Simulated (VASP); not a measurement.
# G0W0 gap of SnO2 (Cassiterite) against strain, part 4 of 5

Wanted: the deformation potential of the gap of SnO2 (Cassiterite), from G0W0. The cell is of the rutile type, one of the forms listed for this formula. The start is a cell from a database of measured crystal structures.

VASP 6.6.1, plane waves and PAW; the level of theory is named at each step.

So far, quasiparticle gap on the mesh (eV): step 5 (G0W0) 3.09. Also gap on the k-mesh (eV): step 4 (empty bands) 1.90; step 6 (ground state of a strained cell, scale 0.98) 2.34.

## 8. G0W0, scale 0.98

This step: G0W0 on r2SCAN; plane waves and PAW (Sn_d_GW, O_GW) (VASP 6.6.1).

G0W0 on the strained cell, with unchanged settings.

The input, INCAR:

```
SYSTEM = SnO2
PREC = Accurate
ENCUT = 440
ISMEAR = 0
SIGMA = 0.01
LREAL = .FALSE.
METAGGA = R2SCAN
LASPH = .TRUE.
NBANDS = 216
ALGO = EVGW0
NELMGW = 1
ENCUTGW = 120
NOMEGA = 48
PRECFOCK = Fast
NBANDSGW = 40
LWAVE = .FALSE.
LCHARG = .FALSE.
```

The input, POSCAR:

```
SnO2
1.0
    4.6432400000      0.0000000000      0.0000000000
    0.0000000000      4.6432400000      0.0000000000
    0.0000000000      0.0000000000      3.1865000000
Sn O
2 4
Direct
    0.5000000000      0.5000000000      0.5000000000
    0.0000000000      0.0000000000      0.0000000000
    0.8053213668      0.1946786332      0.5000000000
    0.6946786332      0.6946786332      0.0000000000
    0.1946786332      0.8053213668      0.5000000000
    0.3053213668      0.3053213668      0.0000000000
```

The input, KPOINTS:

```
Automatic mesh
0
Gamma
4 4 4
0 0 0
```

PAW data sets: Sn_d_GW and O_GW (PBE family, release 64).

Launch:

```sh
$ mpirun -np 8 vasp_std
```

The log of the run:

```text
[banner, memory and clock lines left out]
running    8 mpi-ranks, on    1 nodes
[...]
[... a notice as in an earlier step ...]

 [... a notice as in an earlier step ...]

 [... a notice as in an earlier step ...]

 LDA part: xc-table for (None), standard interpolation
 found WAVECAR, reading the header
 POSCAR, INCAR and KPOINTS ok, starting setup
[...]
reading WAVECAR
 the WAVECAR file was read successfully
 initial charge from wavefunction
 available memory per node:     67.48 GB, setting MAXMEM to     69097

 The Fermi energy was updated, please check that it is located mid-gap
 values below the HOMO (VB) or above the LUMO (CB) will cause erroneous energies
 E-fermi :   5.4969

 calculate exact exchange contribution
 the WAVEDER file was read successfully
energies w=
    0.000    0.000    0.766    0.000    1.529    0.000    2.286    0.000
    3.034    0.000    3.772    0.000    4.498    0.000    5.210    0.000
    5.910    0.000    6.597    0.000    7.271    0.000    7.934    0.000
[...]
total number of BLAS operations       5760.91 Gflops
NQ=  14    0.2500    0.0000    0.5000,
|.........|.........|.........|.........|.........|.........|.........|.........
 performed      18799000 updates of chi_q(r,r)
 total number of BLAS operations       6301.00 Gflops
NQ=  15    0.5000    0.0000    0.5000,
|.........|.........|.........|.........|.........|.........|.........|.........
 performed      19949000 updates of chi_q(r,r)
 total number of BLAS operations       6730.51 Gflops
NQ=  16    0.2500    0.2500    0.5000,
|.........|.........|.........|.........|.........|.........|.........|.........
 performed      21203000 updates of chi_q(r,r)
 total number of BLAS operations       7164.67 Gflops
NQ=  17    0.5000    0.2500    0.5000,
|.........|.........|.........|.........|.........|.........|.........|.........
 performed      22733000 updates of chi_q(r,r)
 total number of BLAS operations       7694.53 Gflops
NQ=  18    0.5000    0.5000    0.5000,
|.........|.........|.........|.........|.........|.........|.........|.........
 performed      23676000 updates of chi_q(r,r)
 total number of BLAS operations       7972.74 Gflops
 resolving degeneracies of screened two electron integrals

 calculate QP shifts <psi_nk| G(iteration)W_0 |psi_nk>: iteration 1
 entering main loop
```

Elapsed: 4.8 min, on 8 MPI ranks of Intel Xeon 6975P-C (Granite Rapids), shared host; peak memory 2.1 GiB.

OUTCAR, selected parts (step 8):

```text
 QP shifts <psi_nk| G(iteration)W_0 |psi_nk>: iteration 1
 for sc-GW calculations column KS-energies equals QP-energies in previous step
 and V_xc(KS)=  KS-energies - (<T + V_ion + V_H > + <T+V_H+V_ion>^1  + <V_x>^1)
 k-point   1 :       0.0000    0.0000    0.0000
  band No.  KS-energies  QP-energies   sigma(KS)   V_xc(KS)     V^pw_x(r,r')   Z            occupation Imag(sigma)
    ...
     23       3.0893       2.6336     -20.8195     -20.2381     -24.9611       0.7839       2.0000       0.0950
     24       3.5280       3.1154     -20.8568     -20.3247     -25.4991       0.7753       2.0000       0.1047
     25       3.5280       3.1154     -20.8568     -20.3247     -25.4991       0.7753       2.0000       0.1047
     26       4.3249       3.8732     -21.2006     -20.6178     -26.0859       0.7750       2.0000       0.1051
     27       6.6690       7.5084     -13.6768     -14.6753     -10.2306       0.8407       0.0000      -0.0457
     28      11.4578      12.5566     -12.3185     -13.6501      -8.0924       0.8252       0.0000      -0.0714
     29      11.5149      12.1137     -10.2668     -10.9765      -6.0758       0.8436       0.0000      -0.0733
     30      11.5149      12.1137     -10.2668     -10.9765      -6.0758       0.8436       0.0000      -0.0733
    ...

[... 2 parts as in an earlier step ...]

[... 1 further part left out ...]
[key lines of the parts left out:]
E-fermi :   5.4969
```

The gap is now 3.635 eV, +550 meV against the unstrained cell. Spin-orbit coupling is left out.

## 9. Ground state of a strained cell, scale 0.99

This step: r2SCAN; plane waves and PAW (Sn_d_GW, O_GW) (VASP 6.6.1).

The two in-plane lattice vectors are scaled by 0.99, at the same cutoff, mesh and band count, and the chain is run again.

The input, INCAR:

```
SYSTEM = SnO2
PREC = Accurate
ENCUT = 440
EDIFF = 1E-08
NELM = 100
ISMEAR = 0
SIGMA = 0.01
LREAL = .FALSE.
ALGO = Normal
METAGGA = R2SCAN
LASPH = .TRUE.
NBANDS = 32
LORBIT = 11
LWAVE = .TRUE.
LCHARG = .FALSE.
KPAR = 8
```

POSCAR, as its differences from that of step 8:

```diff
@@ -2,4 +2,4 @@
 1.0
-    4.6432400000      0.0000000000      0.0000000000
-    0.0000000000      4.6432400000      0.0000000000
+    4.6906200000      0.0000000000      0.0000000000
+    0.0000000000      4.6906200000      0.0000000000
     0.0000000000      0.0000000000      3.1865000000
```

KPOINTS is that of step 8.

Launch:

```sh
$ mpirun -np 8 vasp_std
```

The log of the run:

```text
[... set-up lines as in an earlier step ...]
 entering main loop
       N       E                     dE             d eps       ncg     rms          rms(c)
DAV:   1     0.498254410126E+03    0.49825E+03   -0.19812E+04  1880   0.989E+03
DAV:   2    -0.304301086809E+02   -0.52868E+03   -0.50964E+03  2304   0.165E+03
DAV:   3    -0.101659088351E+03   -0.71229E+02   -0.70824E+02  2304   0.336E+02
DAV:   4    -0.104112420359E+03   -0.24533E+01   -0.24472E+01  1904   0.493E+01
[...]
DAV:  19    -0.847228688054E+02   -0.39600E-07   -0.46546E-09   944   0.263E-03    0.974E-04
DAV:  20    -0.847228688262E+02   -0.20727E-07   -0.40830E-09   944   0.183E-03    0.560E-04
DAV:  21    -0.847228688332E+02   -0.70804E-08   -0.28312E-09   920   0.273E-03
   1 F= -.84722869E+02 E0= -.84722869E+02  d E =-.247350E-59
 writing wavefunctions
```

The job ended after 23 s (8 MPI ranks; peak memory 1.5 GiB).

From OUTCAR (step 9):

```text
  Total        1.8025229      1.8025229      1.6735918      0.0000000      0.0000000      0.0000000
  in kB       41.1923849     41.1923849     38.2459714      0.0000000      0.0000000      0.0000000
  external PRESSURE =      40.2102470 kB  Pullay stress =       0.0000000 kB

 POSITION                                       TOTAL-FORCE (eV/Angst)
 -----------------------------------------------------------------------------------
      2.34531      2.34531      1.59325        -0.000000      0.000000     -0.000000
      0.00000      0.00000      0.00000        -0.000000      0.000000     -0.000000
      3.77746      0.91316      1.59325         0.015617     -0.015617     -0.000000
      3.25847      3.25847      0.00000        -0.015617     -0.015617     -0.000000
      0.91316      3.77746      1.59325        -0.015617      0.015617      0.000000
      1.43215      1.43215      0.00000         0.015617      0.015617      0.000000
 -----------------------------------------------------------------------------------
    total drift:                                0.000000     -0.000000     -0.000000

  FREE ENERGIE OF THE ION-ELECTRON SYSTEM (eV)
  ---------------------------------------------------
  free  energy   TOTEN  =       -84.7228688332 eV

  energy  without entropy=      -84.7228688332  energy(sigma->0) =      -84.72286883

[... 1 part as in an earlier step ...]

[... 2 further parts left out ...]
[key lines of the parts left out:]
E-fermi :   4.2318
```

The run ends at a pressure of 4.02 GPa, with forces up to 0.022 eV/Å.

## 10. Empty bands, scale 0.99

The empty bands are made again, for the run that follows.

The input, INCAR:

```
SYSTEM = SnO2
PREC = Accurate
ENCUT = 440
ISMEAR = 0
SIGMA = 0.01
LREAL = .FALSE.
METAGGA = R2SCAN
LASPH = .TRUE.
NBANDS = 216
ALGO = Exact
NELM = 1
LWAVE = .TRUE.
LCHARG = .FALSE.
LOPTICS = .TRUE.
NEDOS = 1000
CSHIFT = 0.1
```

POSCAR is that of step 9.

KPOINTS is that of step 9.

Launch:

```sh
$ mpirun -np 8 vasp_std
```

The log of the run:

```text
[... set-up lines as in an earlier step ...]
 entering main loop
       N       E                     dE             d eps       ncg     rms          rms(c)
DIA:   1    -0.847228688599E+02   -0.84723E+02    0.00000E+00     0   0.000E+00
   1 F= -.84722869E+02 E0= -.84722869E+02  d E =-.232957-118
 writing wavefunctions
 optical routines
 imaginary and real dielectric function
 direction            1
 direction            2
 direction            3
```

The job ended after 22 s (8 MPI ranks; peak memory 2.1 GiB).

OUTCAR, selected parts (step 10):

```text
  Total        1.8010535      1.8010535      1.6720786      0.0000000      0.0000000      0.0000000
  in kB       41.1588064     41.1588064     38.2113907      0.0000000      0.0000000      0.0000000
  external PRESSURE =      40.1763345 kB  Pullay stress =       0.0000000 kB

 POSITION                                       TOTAL-FORCE (eV/Angst)
 -----------------------------------------------------------------------------------
      2.34531      2.34531      1.59325         0.000000      0.000000     -0.000000
      0.00000      0.00000      0.00000         0.000000      0.000000     -0.000000
      3.77746      0.91316      1.59325         0.015610     -0.015610     -0.000000
      3.25847      3.25847      0.00000        -0.015610     -0.015610     -0.000000
      0.91316      3.77746      1.59325        -0.015610      0.015610      0.000000
      1.43215      1.43215      0.00000         0.015610      0.015610      0.000000
 -----------------------------------------------------------------------------------
    total drift:                                0.000000     -0.000000     -0.000000

  FREE ENERGIE OF THE ION-ELECTRON SYSTEM (eV)
  ---------------------------------------------------
  free  energy   TOTEN  =       -84.7228688599 eV

  energy  without entropy=      -84.7228688599  energy(sigma->0) =      -84.72286886

[... 2 parts as in an earlier step ...]

[... 1 further part left out ...]
[key lines of the parts left out:]
E-fermi :   4.2811
```

## 11. G0W0, scale 0.99

This step: G0W0 on r2SCAN; plane waves and PAW (Sn_d_GW, O_GW) (VASP 6.6.1).

The input, INCAR:

```
SYSTEM = SnO2
PREC = Accurate
ENCUT = 440
ISMEAR = 0
SIGMA = 0.01
LREAL = .FALSE.
METAGGA = R2SCAN
LASPH = .TRUE.
NBANDS = 216
ALGO = EVGW0
NELMGW = 1
ENCUTGW = 120
NOMEGA = 48
PRECFOCK = Fast
NBANDSGW = 40
LWAVE = .FALSE.
LCHARG = .FALSE.
```

POSCAR is that of step 10.

KPOINTS is that of step 10.

Launch:

```sh
$ mpirun -np 8 vasp_std
```

The log of the run:

```text
[banner, memory and clock lines left out]
running    8 mpi-ranks, on    1 nodes
[...]
[... a notice as in an earlier step ...]

 [... a notice as in an earlier step ...]

 [... a notice as in an earlier step ...]

 LDA part: xc-table for (None), standard interpolation
 found WAVECAR, reading the header
 POSCAR, INCAR and KPOINTS ok, starting setup
[...]
reading WAVECAR
 the WAVECAR file was read successfully
 initial charge from wavefunction
 available memory per node:     69.25 GB, setting MAXMEM to     70912

 The Fermi energy was updated, please check that it is located mid-gap
 values below the HOMO (VB) or above the LUMO (CB) will cause erroneous energies
 E-fermi :   5.1761

 calculate exact exchange contribution
 the WAVEDER file was read successfully
energies w=
    0.000    0.000    0.765    0.000    1.526    0.000    2.281    0.000
    3.028    0.000    3.764    0.000    4.488    0.000    5.200    0.000
    5.898    0.000    6.583    0.000    7.256    0.000    7.918    0.000
[...]
total number of BLAS operations       6059.34 Gflops
NQ=  14    0.2500    0.0000    0.5000,
|.........|.........|.........|.........|.........|.........|.........|.........
 performed      18799000 updates of chi_q(r,r)
 total number of BLAS operations       6599.43 Gflops
NQ=  15    0.5000    0.0000    0.5000,
|.........|.........|.........|.........|.........|.........|.........|.........
 performed      19949000 updates of chi_q(r,r)
 total number of BLAS operations       7028.94 Gflops
NQ=  16    0.2500    0.2500    0.5000,
|.........|.........|.........|.........|.........|.........|.........|.........
 performed      21203000 updates of chi_q(r,r)
 total number of BLAS operations       7479.96 Gflops
NQ=  17    0.5000    0.2500    0.5000,
|.........|.........|.........|.........|.........|.........|.........|.........
 performed      22733000 updates of chi_q(r,r)
 total number of BLAS operations       8030.39 Gflops
NQ=  18    0.5000    0.5000    0.5000,
|.........|.........|.........|.........|.........|.........|.........|.........
 performed      23676000 updates of chi_q(r,r)
 total number of BLAS operations       8382.50 Gflops
 resolving degeneracies of screened two electron integrals

 calculate QP shifts <psi_nk| G(iteration)W_0 |psi_nk>: iteration 1
 entering main loop
```

Wall time 4.6 min (8 MPI ranks); peak memory 2.2 GiB; 33 min of CPU time.

Parts of OUTCAR (step 11):

```text
 QP shifts <psi_nk| G(iteration)W_0 |psi_nk>: iteration 1
 for sc-GW calculations column KS-energies equals QP-energies in previous step
 and V_xc(KS)=  KS-energies - (<T + V_ion + V_H > + <T+V_H+V_ion>^1  + <V_x>^1)
 k-point   1 :       0.0000    0.0000    0.0000
  band No.  KS-energies  QP-energies   sigma(KS)   V_xc(KS)     V^pw_x(r,r')   Z            occupation Imag(sigma)
    ...
     23       2.8908       2.4669     -20.7422     -20.1984     -24.8898       0.7794       2.0000       0.0980
     24       3.3251       2.9404     -20.7699     -20.2708     -25.4279       0.7707       2.0000       0.1081
     25       3.3251       2.9404     -20.7699     -20.2708     -25.4279       0.7707       2.0000       0.1081
     26       4.1187       3.6958     -21.1433     -20.5945     -26.0623       0.7706       2.0000       0.1088
     27       6.2336       7.0519     -13.6508     -14.6275     -10.2607       0.8378       0.0000      -0.0461
     28      11.1582      12.2715     -12.4852     -13.8421      -8.2567       0.8205       0.0000      -0.0748
     29      11.2631      11.8530     -10.2508     -10.9528      -6.0644       0.8403       0.0000      -0.0753
     30      11.2631      11.8530     -10.2508     -10.9528      -6.0644       0.8403       0.0000      -0.0753
    ...

[... 2 parts as in an earlier step ...]

[... 1 further part left out ...]
[key lines of the parts left out:]
E-fermi :   5.1761
```

The gap is now 3.356 eV, +270 meV against the unstrained cell. Spin-orbit coupling is left out.

## 12. Ground state of a strained cell, scale 1.01

This step: r2SCAN; plane waves and PAW (Sn_d_GW, O_GW) (VASP 6.6.1).

The two in-plane lattice vectors are scaled by 1.01, at the same cutoff, mesh and band count, and the chain is run again.

The input, INCAR:

```
SYSTEM = SnO2
PREC = Accurate
ENCUT = 440
EDIFF = 1E-08
NELM = 100
ISMEAR = 0
SIGMA = 0.01
LREAL = .FALSE.
ALGO = Normal
METAGGA = R2SCAN
LASPH = .TRUE.
NBANDS = 32
LORBIT = 11
LWAVE = .TRUE.
LCHARG = .FALSE.
KPAR = 8
```

POSCAR, as its differences from that of step 11:

```diff
@@ -2,4 +2,4 @@
 1.0
-    4.6906200000      0.0000000000      0.0000000000
-    0.0000000000      4.6906200000      0.0000000000
+    4.7853800000      0.0000000000      0.0000000000
+    0.0000000000      4.7853800000      0.0000000000
     0.0000000000      0.0000000000      3.1865000000
```

KPOINTS is that of step 11.

Launch:

```sh
$ mpirun -np 8 vasp_std
```

The log of the run:

```text
[... set-up lines as in an earlier step ...]
 entering main loop
       N       E                     dE             d eps       ncg     rms          rms(c)
DAV:   1     0.514408443074E+03    0.51441E+03   -0.19487E+04  1856   0.989E+03
DAV:   2    -0.228014513538E+02   -0.53721E+03   -0.51629E+03  2304   0.174E+03
DAV:   3    -0.100835068533E+03   -0.78034E+02   -0.77526E+02  2264   0.349E+02
DAV:   4    -0.104119239602E+03   -0.32842E+01   -0.32769E+01  1944   0.552E+01
[...]
DAV:  18    -0.847758844810E+02   -0.32483E-07   -0.67759E-09   928   0.509E-03    0.122E-04
DAV:  19    -0.847758844630E+02    0.18016E-07   -0.59287E-09   920   0.211E-03    0.175E-04
DAV:  20    -0.847758844587E+02    0.43538E-08   -0.41725E-09   944   0.241E-03
   1 F= -.84775884E+02 E0= -.84775884E+02  d E =-.581095E-15
 writing wavefunctions
```

It took 27 s on 8 MPI ranks; peak memory 1.6 GiB.

OUTCAR, selected parts (step 12):

```text
  Total       -2.2602594     -2.2602594     -1.2265458     -0.0000000      0.0000000      0.0000000
  in kB      -49.6274637    -49.6274637    -26.9306959     -0.0000000      0.0000000      0.0000000
  external PRESSURE =     -42.0618745 kB  Pullay stress =       0.0000000 kB

 POSITION                                       TOTAL-FORCE (eV/Angst)
 -----------------------------------------------------------------------------------
      2.39269      2.39269      1.59325         0.000000     -0.000000      0.000000
      0.00000      0.00000      0.00000         0.000000     -0.000000      0.000000
      3.85377      0.93161      1.59325         0.055408     -0.055408     -0.000000
      3.32430      3.32430      0.00000        -0.055408     -0.055408     -0.000000
      0.93161      3.85377      1.59325        -0.055408      0.055408      0.000000
      1.46108      1.46108      0.00000         0.055408      0.055408      0.000000
 -----------------------------------------------------------------------------------
    total drift:                                0.000000      0.000000      0.000000

  FREE ENERGIE OF THE ION-ELECTRON SYSTEM (eV)
  ---------------------------------------------------
  free  energy   TOTEN  =       -84.7758844587 eV

  energy  without entropy=      -84.7758844587  energy(sigma->0) =      -84.77588446

[... 1 part as in an earlier step ...]

[... 2 further parts left out ...]
[key lines of the parts left out:]
E-fermi :   3.7708
```

The run ends at a pressure of -4.21 GPa, with forces up to 0.078 eV/Å.

## 13. Empty bands, scale 1.01

The empty bands are made again, for the run that follows.

The input, INCAR:

```
SYSTEM = SnO2
PREC = Accurate
ENCUT = 440
ISMEAR = 0
SIGMA = 0.01
LREAL = .FALSE.
METAGGA = R2SCAN
LASPH = .TRUE.
NBANDS = 216
ALGO = Exact
NELM = 1
LWAVE = .TRUE.
LCHARG = .FALSE.
LOPTICS = .TRUE.
NEDOS = 1000
CSHIFT = 0.1
```

POSCAR is that of step 12.

KPOINTS is that of step 12.

Launch:

```sh
$ mpirun -np 8 vasp_std
```

The log of the run:

```text
[... set-up lines as in an earlier step ...]
 entering main loop
       N       E                     dE             d eps       ncg     rms          rms(c)
DIA:   1    -0.847758844685E+02   -0.84776E+02    0.00000E+00     0   0.000E+00
   1 F= -.84775884E+02 E0= -.84775884E+02  d E =-.241286E-18
 writing wavefunctions
 optical routines
 imaginary and real dielectric function
 direction            1
 direction            2
 direction            3
```

The job ended after 32 s (8 MPI ranks; peak memory 2.1 GiB; 3.7 min of CPU time).

OUTCAR, selected parts (step 13):

```text
  Total       -2.2603497     -2.2603497     -1.2265424      0.0000000      0.0000000      0.0000000
  in kB      -49.6294466    -49.6294466    -26.9306201      0.0000000      0.0000000      0.0000000
  external PRESSURE =     -42.0631711 kB  Pullay stress =       0.0000000 kB

 POSITION                                       TOTAL-FORCE (eV/Angst)
 -----------------------------------------------------------------------------------
      2.39269      2.39269      1.59325        -0.000000      0.000000      0.000000
      0.00000      0.00000      0.00000        -0.000000      0.000000      0.000000
      3.85377      0.93161      1.59325         0.055383     -0.055383      0.000000
      3.32430      3.32430      0.00000        -0.055383     -0.055383      0.000000
      0.93161      3.85377      1.59325        -0.055383      0.055383     -0.000000
      1.46108      1.46108      0.00000         0.055383      0.055383     -0.000000
 -----------------------------------------------------------------------------------
    total drift:                                0.000000      0.000000      0.000000

  FREE ENERGIE OF THE ION-ELECTRON SYSTEM (eV)
  ---------------------------------------------------
  free  energy   TOTEN  =       -84.7758844685 eV

  energy  without entropy=      -84.7758844685  energy(sigma->0) =      -84.77588447

[... 2 parts as in an earlier step ...]

[... 1 further part left out ...]
[key lines of the parts left out:]
E-fermi :   3.7780
```

[end of part 4 of 5]

[Lines on the potential files, build, host, timing and source positions are cut from VASP's logs without a mark.]

[Logs are printed without paths, hosts, clocks, repeated set-up lines and the standing remarks that a program may print on its own settings, such as how far it seeks lower states.]

[Hosts, paths, dates, database ids (printed as entryN), source tags and the programs' standing remarks are cut or masked in the printed files.]

[Pressures printed for these runs are not shown converged in the cutoff: they can be off by several GPa and have the wrong sign.]

[In band tables of VASP the shares of atoms and orbitals are scaled to a sum of 1 inside the atoms' spheres.]
